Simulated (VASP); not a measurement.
Set up this calculation in VASP 6.6.1, as the native input.

```
Task                   : work function
Functional             : PBE
Potentials or basis    : VASP PAW PBE potentials, release 64 (Ta_pv, Au)
Cutoff                 : 520 eV
k mesh                 : 9 × 9 × 1
Occupations            : gaussian, width 0.05 eV
Spin                   : no spin polarisation
Dipole correction      : yes
Further INCAR settings : ALGO = Normal; EDIFF = 1e-06
```

The structure of TaAu lies in POSCAR:

```
TaAu
1.0
    2.9136429400      0.0000000000      0.0000000000
    0.0000000000      2.9136429400      0.0000000000
    0.0000000000      0.0000000000     25.2466412000
Ta Au
3 3
Direct
    0.5000000000      0.5000000000      0.2970692196
    0.5000000000      0.5000000000      0.4594138439
    0.5000000000      0.5000000000      0.6217584682
    0.0000000000      0.0000000000      0.3782415318
    0.0000000000      0.0000000000      0.5405861561
    0.0000000000      0.0000000000      0.7029307804
```

The cell isn't the ideal one: the (0 0 1) slab of TaAu, cut from the database cell, not relaxed.

These files were run (other wordings do the same):

INCAR

```
SYSTEM = TaAu
PREC = Accurate
ENCUT = 520
EDIFF = 1E-6
ISMEAR = 0
SIGMA = 0.05
LREAL = .FALSE.
LASPH = .TRUE.
NELM = 60
ALGO = Normal
ISIF = 2
LWAVE = .FALSE.
LCHARG = .TRUE.
LDIPOL = .TRUE.
IDIPOL = 3
DIPOL = 0.5 0.5 0.500
GGA = PE
LELF = .TRUE.
LVHAR = .TRUE.
LVACPOTAV = .TRUE.
```

KPOINTS

```
regular mesh
0
G
  9 9 1
  0 0 0
```

Potentials or basis: VASP PAW PBE potentials, release 64 (Ta_pv, Au).

Run with:

```sh
$ cat potpaw_PBE.64/Ta_pv/POTCAR potpaw_PBE.64/Au/POTCAR > POTCAR
$ mpirun -np 1 vasp_std > vasp.out
```

It gave:

* Largest force: 0.734 eV/Å
* Band gap on the k mesh: none (metal or under the smearing width)
* Work function of the upper face: 4.46 eV
* Work function of the lower face: 4.98 eV

It took 3.3 min on 1 thread of AMD EPYC 9R45 96-Core Processor (Zen 5) (shared host), peak memory 0.34 GiB.
